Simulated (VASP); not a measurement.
Here is a VASP 6.6.1 calculation.

Contents of POSCAR:

```
NbRu
1.0
    3.1584054387      0.0000000000      0.0000000000
    0.0000000000      3.1584054387      0.0000000000
    0.0000000000      0.0000000000      3.1584054387
Nb Ru
1 1
Direct
    0.0000000000      0.0000000000      0.0000000000
    0.5000000000      0.5000000000      0.5000000000
```

INCAR.step1

```
SYSTEM = NbRu
  ALGO = Normal
  EDIFF = 1E-4
  ENCUT = 520
  GGA = PE
  ISMEAR = 0
  LASPH = .True.
  LCHARG = .False.
  LREAL = .False.
  LWAVE = .True.
  NBANDS = 20
  NELM = 80
  PREC = Accurate
  SIGMA = 0.1
```

Contents of INCAR.step2:

```
SYSTEM = NbRu
  ALGO = Normal
  EDIFF = 1E-6
  ENCUT = 520
  ISIF = 2
  ISMEAR = 0
  ISTART = 1
  LASPH = .True.
  LCHARG = .False.
  LMIXTAU = .True.
  LREAL = .False.
  LWAVE = .False.
  METAGGA = R2SCAN
  NBANDS = 20
  NELM = 80
  PREC = Accurate
  SIGMA = 0.1
```

Contents of KPOINTS:

```
k-points
0
Gamma
  12 12 12
  0 0 0
```

Potentials or basis: VASP PAW PBE potentials, release 64 (Nb_sv, Ru_pv).

Launch:

```bash
$ cat potpaw_PBE.64/Nb_sv/POTCAR potpaw_PBE.64/Ru_pv/POTCAR > POTCAR
$ cp INCAR.step1 INCAR
$ mpirun -np 1 vasp_std > vasp.out
$ cp INCAR.step2 INCAR
$ mpirun -np 1 vasp_std > vasp.out
```

Task: Predict the pressure.

Result: 0.4 GPa.

Task: Estimate the band gap on the k mesh.

Result: Zero (an odd number of electrons rules out a gap without spin polarisation).

Caveat: the PAW data sets were made with another functional, which shifts forces and pressure a little.

The r2SCAN single point behind this (2 atoms in its input) took 50 s (wall time) on one MPI rank of Intel Xeon 6975P-C (Granite Rapids). The host was shared, so the time is rough.
